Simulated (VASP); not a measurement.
# LaMg (Pmma) in VASP: single point with PBEsol

Aim: the single point of LaMg with PBEsol.

Program: VASP 6.6.1. These are calculated values, not measurements. Logs are shortened: lines on timing, memory, paths and dates and some standing lists are left out, and cuts for length are marked.

**1. The cell of the first run**

Symmetry: Pmma, No. 51, orthorhombic system. Conventional cell: a = 5.615 Å, b = 3.801 Å, c = 5.789 Å, α = 90.00°, β = 90.00°, γ = 90.00°. La (site symmetry mm2) has 8 Mg at 3.40 to 3.53 Å and 6 La at 3.69 to 4.40 Å within 4.5 Å. Within 4.6 Å of Mg (site symmetry mm2) lie 8 La at 3.40 to 3.53 Å and 6 Mg at 3.59 to 4.53 Å.

**2. Single point, PBEsol**

The input, INCAR:

```
SYSTEM = LaMg
ALGO = Normal
EDIFF = 1E-6
ENCUT = 600
GGA = PS
GGA_COMPAT = .FALSE.
ISIF = 2
ISMEAR = 1
LASPH = .TRUE.
LCHARG = .FALSE.
LMAXMIX = 6
LREAL = .FALSE.
LWAVE = .FALSE.
NBANDS = 21
NELM = 200
PREC = Accurate
SIGMA = 0.15
```

The input, KPOINTS:

```
k-points
0
G
  2 3 2
  0 0 0
```

The input, POSCAR:

```
LaMg
1.0
    5.6154730000      0.0000000000      0.0000000000
    0.0000000000      3.8014590000      0.0000000000
    0.0000000000      0.0000000000      5.7890110000
La Mg
2 2
Direct
    0.7500000000      0.0000000000      0.7931030000
    0.2500000000      0.0000000000      0.2068970000
    0.2500000000      0.5000000000      0.6932410000
    0.7500000000      0.5000000000      0.3067590000
```

Potentials or basis: VASP PAW PBE potentials, release 64 (La, Mg).

Run with:

```console
> cat potpaw_PBE.64/La/POTCAR potpaw_PBE.64/Mg/POTCAR > POTCAR
> mpirun -np 1 vasp_std > vasp.out
```

OUTCAR:

```text
SYSTEM = LaMg
   EDIFF = 1E-6
   ENCUT = 600
   GGA = PS
   ISIF = 2
   ISMEAR = 1
   LASPH = .TRUE.
   LREAL = .FALSE.
   NELM = 200
   PREC = Accurate

 ion  position               nearest neighbor table
   1  0.750  0.000  0.793-   4 3.40   4 3.40   3 3.44   3 3.44   3 3.44   3 3.44   4 3.53   4 3.53

   2  0.250  0.000  0.207-   3 3.40   3 3.40   4 3.44   4 3.44   4 3.44   4 3.44   3 3.53   3 3.53

   3  0.250  0.500  0.693-   2 3.40   2 3.40   1 3.44   1 3.44   1 3.44   1 3.44   2 3.53   2 3.53
                             4 3.59   4 3.59
   4  0.750  0.500  0.307-   1 3.40   1 3.40   2 3.44   2 3.44   2 3.44   2 3.44   1 3.53   1 3.53
                             3 3.59   3 3.59

  LATTYP: Found a simple orthorhombic cell.
 ALAT       =     3.8014590000
 B/A-ratio  =     1.4771888898
 C/A-ratio  =     1.5228392572

  Lattice vectors:

 A1 = (   0.0000000000,  -3.8014590000,   0.0000000000)
 A2 = (   5.6154730000,   0.0000000000,   0.0000000000)
 A3 = (   0.0000000000,   0.0000000000,   5.7890110000)

Analysis of symmetry for initial positions (statically):
=====================================================================
 Subroutine PRICEL returns:
 Original cell was already a primitive cell.

 Routine SETGRP: Setting up the symmetry group for a
 simple orthorhombic supercell.

 Subroutine GETGRP returns: Found  8 space group operations
 (whereof  4 operations were pure point group operations)
 out of a pool of  8 trial point group operations.

The static configuration has the point symmetry C_2h.
 The point group associated with its full space group is D_2h.

Analysis of symmetry for dynamics (positions and initial velocities):
=====================================================================
 Subroutine PRICEL returns:
 Original cell was already a primitive cell.

 Routine SETGRP: Setting up the symmetry group for a
 simple orthorhombic supercell.

 Subroutine GETGRP returns: Found  8 space group operations
 (whereof  4 operations were pure point group operations)
 out of a pool of  8 trial point group operations.

The dynamic configuration has the point symmetry C_2h.
 The point group associated with its full space group is D_2h.

 Subroutine INISYM returns: Found  8 space group operations
 (whereof  4 operations are pure point group operations),
 and found     1 'primitive' translations

----------------------------------------------------------------------------------------

                                     Primitive cell

  volume of cell :     123.5780

  direct lattice vectors                    reciprocal lattice vectors
     5.615473000  0.000000000  0.000000000     0.178079389  0.000000000  0.000000000
     0.000000000  3.801459000  0.000000000     0.000000000  0.263056895  0.000000000
     0.000000000  0.000000000  5.789011000     0.000000000  0.000000000  0.172741078

  length of vectors
     5.615473000  3.801459000  5.789011000     0.178079389  0.263056895  0.172741078

  position of ions in fractional coordinates (direct lattice)
     0.750000000  0.000000000  0.793103000
     0.250000000  0.000000000  0.206897000
     0.250000000  0.500000000  0.693241000
     0.750000000  0.500000000  0.306759000

  ion indices of the primitive-cell ions
   primitive index   ion index
                 1           1
                 2           2
                 3           3
                 4           4

----------------------------------------------------------------------------------------

 KPOINTS: k-points

Automatic generation of k-mesh.
 Grid dimensions read from file:
 generate k-points for:    2    3    2

 Generating k-lattice:

  Cartesian coordinates                     Fractional coordinates (reciprocal lattice)
     0.089039694  0.000000000  0.000000000     0.500000000  0.000000000  0.000000000
     0.000000000  0.087685632  0.000000000     0.000000000  0.333333333  0.000000000
     0.000000000  0.000000000  0.086370539     0.000000000  0.000000000  0.500000000

  Length of vectors
     0.089039694  0.087685632  0.086370539

  Shift w.r.t. Gamma in fractional coordinates (k-lattice)
     0.000000000  0.000000000  0.000000000

 Subroutine IBZKPT returns following result:
 ===========================================

 Found      8 irreducible k-points:

 Following reciprocal coordinates:
            Coordinates               Weight
  0.000000  0.000000  0.000000      1.000000
  0.500000  0.000000  0.000000      1.000000
  0.000000  0.333333  0.000000      2.000000
  0.500000  0.333333  0.000000      2.000000
  0.000000  0.000000  0.500000      1.000000
  0.500000  0.000000  0.500000      1.000000
  0.000000  0.333333  0.500000      2.000000
  0.500000  0.333333  0.500000      2.000000
   k-points           NKPTS =      8   k-points in BZ     NKDIM =      8   number of bands    NBANDS=     21
   number of dos      NEDOS =    301   number of ions     NIONS =      4
   total plane-waves  NPLWV =  69120
   dimension x,y,z NGX =    48 NGY =   30 NGZ =   48
   dimension x,y,z NGXF=    96 NGYF=   60 NGZF=   96
   ions per type =               2   2
   NGX,Y,Z   is equivalent  to a cutoff of  14.21, 13.12, 13.78 a.u.
   NGXF,Y,Z  is equivalent  to a cutoff of  28.42, 26.24, 27.57 a.u.
 SYSTEM =  LaMg
   PREC   = accura    normal or accurate (medium, high low for compatibility)
   ISTART =      0    job   : 0-new  1-cont  2-samecut
   ICHARG =      2    charge: 1-file 2-atom 10-const
   ISPIN  =      1    spin polarized calculation?
   LNONCOLLINEAR =      F non collinear calculations
   LSORBIT =      F    spin-orbit coupling
   LASPH  =      T    aspherical Exc in radial PAW
   ENCUT  =  600.0 eV  44.10 Ry    6.64 a.u.  11.22  7.59 11.56*2*pi/ulx,y,z
   NELM   =    200;   NELMIN=  2; NELMDL= -5     # of ELM steps
   EDIFF  = 0.1E-05   stopping-criterion for ELM
   LREAL  =      F    real-space projection
   EDIFFG = 0.1E-04   stopping-criterion for IOM
   NSW    =      0    number of steps for IOM
   IBRION =     -1    ionic relax: 0-MD 1-quasi-New 2-CG
   NFREE  =      0    steps in history (QN), initial steepest desc. (CG)
   ISIF   =      2    stress and relaxation
   ISYM   =      2    0-nonsym 1-usesym 2-fastsym
   POTIM  = 0.5000    time-step for ionic-motion
   TEBEG  =    0.0;   TEEND  =   0.0 temperature during run
   PSTRESS=    0.0 pullay stress
   NELECT =      26.0000    total number of electrons
   NUPDOWN=      -1.0000    fix difference up-down
   EMIN   =  10.00;   EMAX   =-10.00  energy-range for DOS
   EFERMI =   0.00;   METHOD = LEGACY
   ISMEAR =     1;   SIGMA  =   0.15  broadening in eV -4-tet -1-fermi 0-gaus
   EFERMI_NEDOS =   21; number of points for ismear=-14 and -15
   IALGO  =     38    algorithm
   IMIX   =      4    mixing-type and parameters
     AMIX     =   0.40;   BMIX     =  1.00
     AMIX_MAG =   1.60;   BMIX_MAG =  1.00
  volume/ion in A,a.u.               =      30.89       208.49
  Fermi-wavevector in a.u.,A,eV,Ry     =   0.973686  1.840000 12.899200  0.948064
  Thomas-Fermi vector in A             =   2.104085
   LORBIT       =      0    0 simple, 1 ext, 2 COOP (PROOUT), +10 PAW based schemes
   GGA     = PS    functional components
   LHFCALC =     F    Hartree Fock is set to
   AEXX    =    0.0000 exact exchange contribution
   IVDW    =     0    specifies the selected vdW correction
   LEPSILON=     F    determine dielectric tensor
   LRPA    =     F    only Hartree local field effects (RPA)
 non-spin polarized calculation
 Methfessel and Paxton  Order N= 1 SIGMA  =   0.15
  energy-cutoff  :      600.00
  volume of cell :      123.58
 maximum number of plane-waves:      4148
 NGX is ok and might be reduce to    48
   NGX = 23   NGY = 15   NGZ = 23

 number of electron      25.9999999 magnetization

 Free energy of the ion-electron system (eV)
  ---------------------------------------------------
  ext. energy  EPLUGINS =         0.00000000
  ---------------------------------------------------
  free energy    TOTEN  =       -14.41325466 eV

  energy without entropy =      -14.41915752  energy(sigma->0) =      -14.41522228

 E-fermi :   5.3083     XC(G=0):  -9.1397

 val. band max:        5.2218621543   @ k =   0.0000   0.0000   0.0000
 cond. band min:       5.4020713386   @ k =   0.0000   0.3333   0.0000
 fundamental gap:      0.1802091843
 Fermi energy:         5.3082556405

 k-point     1 :       0.0000    0.0000    0.0000
  band No.  band energies     occupation
      1     -27.5040      2.00000
      2     -27.4160      2.00000
      3     -11.4696      2.00000
      4     -11.4138      2.00000
      5     -11.0099      2.00000
      6     -10.9505      2.00000
[... 13 lines left out ...]
     20       7.1791     -0.00000
     21       7.1840     -0.00000

 k-point     2 :       0.5000    0.0000    0.0000
  band No.  band energies     occupation
      1     -27.4599      2.00000
      2     -27.4599      2.00000
      3     -11.4114      2.00000
      4     -11.4114      2.00000
      5     -11.0351      2.00000
      6     -11.0351      2.00000
[... 13 lines left out ...]
     20       7.1511     -0.00000
     21       7.1998     -0.00000

 k-point     3 :       0.0000    0.3333    0.0000
  band No.  band energies     occupation
      1     -27.4625      2.00000
      2     -27.3764      2.00000
      3     -11.3984      2.00000
      4     -11.3431      2.00000
      5     -11.3194      2.00000
      6     -11.1683      2.00000
[... 13 lines left out ...]
     20       7.1187     -0.00000
     21       7.1380     -0.00000

 k-point     4 :       0.5000    0.3333    0.0000
  band No.  band energies     occupation
      1     -27.4194      2.00000
      2     -27.4194      2.00000
      3     -11.3427      2.00000
      4     -11.3427      2.00000
      5     -11.2419      2.00000
      6     -11.2419      2.00000
[... 13 lines left out ...]
     20       7.0143     -0.00000
     21       7.1294     -0.00000

 k-point     5 :       0.0000    0.0000    0.5000
  band No.  band energies     occupation
      1     -27.4945      2.00000
      2     -27.4253      2.00000
      3     -11.4075      2.00000
      4     -11.3240      2.00000
      5     -11.1393      2.00000
      6     -11.0210      2.00000
[... 13 lines left out ...]
     20       7.1075     -0.00000
     21       7.1925     -0.00000

 k-point     6 :       0.5000    0.0000    0.5000
  band No.  band energies     occupation
      1     -27.4596      2.00000
      2     -27.4596      2.00000
      3     -11.5224      2.00000
      4     -11.5224      2.00000
      5     -10.9245      2.00000
      6     -10.9245      2.00000
[... 13 lines left out ...]
     20       7.1223     -0.00000
     21       7.1698     -0.00000

 k-point     7 :       0.0000    0.3333    0.5000
  band No.  band energies     occupation
      1     -27.4534      2.00000
      2     -27.3853      2.00000
      3     -11.3407      2.00000
      4     -11.2917      2.00000
      5     -11.2554      2.00000
      6     -11.1966      2.00000
[... 13 lines left out ...]
     20       7.0263     -0.00000
     21       7.1877     -0.00000

 k-point     8 :       0.5000    0.3333    0.5000
  band No.  band energies     occupation
      1     -27.4192      2.00000
      2     -27.4192      2.00000
      3     -11.4417      2.00000
      4     -11.4417      2.00000
      5     -11.2397      2.00000
      6     -11.2397      2.00000
[... 13 lines left out ...]
     20       7.0565     -0.00000
     21       7.1287     -0.00000

------------------------ aborting loop because EDIFF is reached ----------------------------------------

  FORCE on cell =-STRESS in cart. coord.  units (eV):
  Direction    XX          YY          ZZ          XY          YZ          ZX
  --------------------------------------------------------------------------------------
  -------------------------------------------------------------------------------------
  Total       -1.0264937     -1.2955220     -2.2987760      0.0000000      0.0000000      0.0000000
  in kB      -13.3083996    -16.7963280    -29.8034268      0.0000000      0.0000000      0.0000000
  external PRESSURE =     -19.9693848 kB  Pullay stress =       0.0000000 kB

 VOLUME and BASIS-vectors are now :
 -----------------------------------------------------------------------------
  energy-cutoff  :      600.00
  volume of cell :      123.58
      direct lattice vectors                 reciprocal lattice vectors
     5.615473000  0.000000000  0.000000000     0.178079389  0.000000000  0.000000000
     0.000000000  3.801459000  0.000000000     0.000000000  0.263056895  0.000000000
     0.000000000  0.000000000  5.789011000     0.000000000  0.000000000  0.172741078

 POSITION                                       TOTAL-FORCE (eV/Angst)
 -----------------------------------------------------------------------------------
      4.21160      0.00000      4.59128        -0.000000      0.000000      0.015393
      1.40387      0.00000      1.19773        -0.000000      0.000000     -0.015393
      1.40387      1.90073      4.01318         0.000000      0.000000     -0.003308
      4.21160      1.90073      1.77583        -0.000000     -0.000000      0.003308
 -----------------------------------------------------------------------------------
    total drift:                                0.000000      0.000000     -0.000000

  FREE ENERGIE OF THE ION-ELECTRON SYSTEM (eV)
  ---------------------------------------------------
  free  energy   TOTEN  =       -14.4132546650 eV

  energy  without entropy=      -14.4191575151  energy(sigma->0) =      -14.41522228
```

It used 64 s of CPU time on 1 thread of Intel Xeon 8481C (shared host).

Results:

```
Free energy            : -14.4133 eV
Pressure               : -2.0 GPa
Largest force          : 0.015 eV/Å
Band gap on the k mesh : zero (bands 13 and 14 overlap by 0.71 eV)
```

Forces in eV/Å, atoms in the order of the input:
```
La   0.000  0.000  0.015
La   0.000  0.000 -0.015
Mg   0.000  0.000 -0.003
Mg   0.000  0.000  0.003
```

Stress tensor (GPa, compression positive):
```
-1.33  0.00  0.00
 0.00 -1.68  0.00
 0.00  0.00 -2.98
```

Levels at points of the mesh, in eV from the Fermi level:
| k point | band 10 | band 11 | band 12 | band 13 | band 14 | band 15 | band 16 | band 17 |
| --- | --- | --- | --- | --- | --- | --- | --- | --- |
| (0.00, 0.00, 0.00) | -2.78 | -0.61 | -0.48 | -0.09 | 0.54 | 0.88 | 1.72 | 1.77 |
| (0.50, 0.00, 0.00) | -3.28 | -0.66 | -0.66 | 0.32 | 0.32 | 0.84 | 0.84 | 1.62 |
| (0.00, 0.00, 0.50) | -3.12 | -0.76 | -0.51 | -0.11 | 0.54 | 0.58 | 1.10 | 1.58 |
| (0.50, 0.00, 0.50) | -2.48 | -1.72 | -1.72 | 0.31 | 0.31 | 0.96 | 0.96 | 1.57 |

Caveat: the k points lie up to 0.56 Å⁻¹ apart, too coarse for converged energies and pressures of a metal; the PAW data sets were made with another functional, which shifts forces and pressure a little; spin-orbit coupling is left out, which moves the levels of the heavy elements.

The gap in the log of VASP goes by the Fermi energy; the results here count the filled bands.